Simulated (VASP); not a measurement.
Sb, 1 atom in the cell. Symmetry: Pm-3m, No. 221, cubic system. The conventional cell has a = 3.160 Å, b = 3.160 Å, c = 3.160 Å, α = 90.00°, β = 90.00°, γ = 90.00°. Sb (site symmetry m-3m) has 6 Sb at 3.16 Å as nearest neighbours. This isn't the form of Sb at room conditions, which is rhombohedral.

```yaml
Program: VASP 6.6.1
Task: elastic constants
Functional: LDA
Potentials_or_basis: VASP PAW LDA potentials, release 64 (Sb)
Cutoff: 600 eV
k_mesh: 6 × 6 × 6
Occupations: fermi-dirac, width 0.05 eV
Spin: no spin polarisation
Dipole_correction: no
Ions_in_elastic_constants: relaxed
Further_INCAR_settings: ALGO = Normal; EDIFF = 1e-08; NBANDS = 8; IBRION = 6; POTIM = 0.015; NSW = 1; ISIF = 3
```

Potentials or basis: VASP PAW LDA potentials, release 64 (Sb).

Launch:

```sh
$ cat potpaw_LDA.64/Sb/POTCAR > POTCAR
$ mpirun -np 1 vasp_std > vasp.out
```

Hardware: 1 thread of Intel Xeon 6975P-C (shared host).

Task: Estimate the wall time of this run.

Result: Wall time 3.5 min on 1 thread of Intel Xeon 6975P-C, with other jobs on the host, peak memory 0.19 GiB. Counts: scf iterations 121, k points 20.
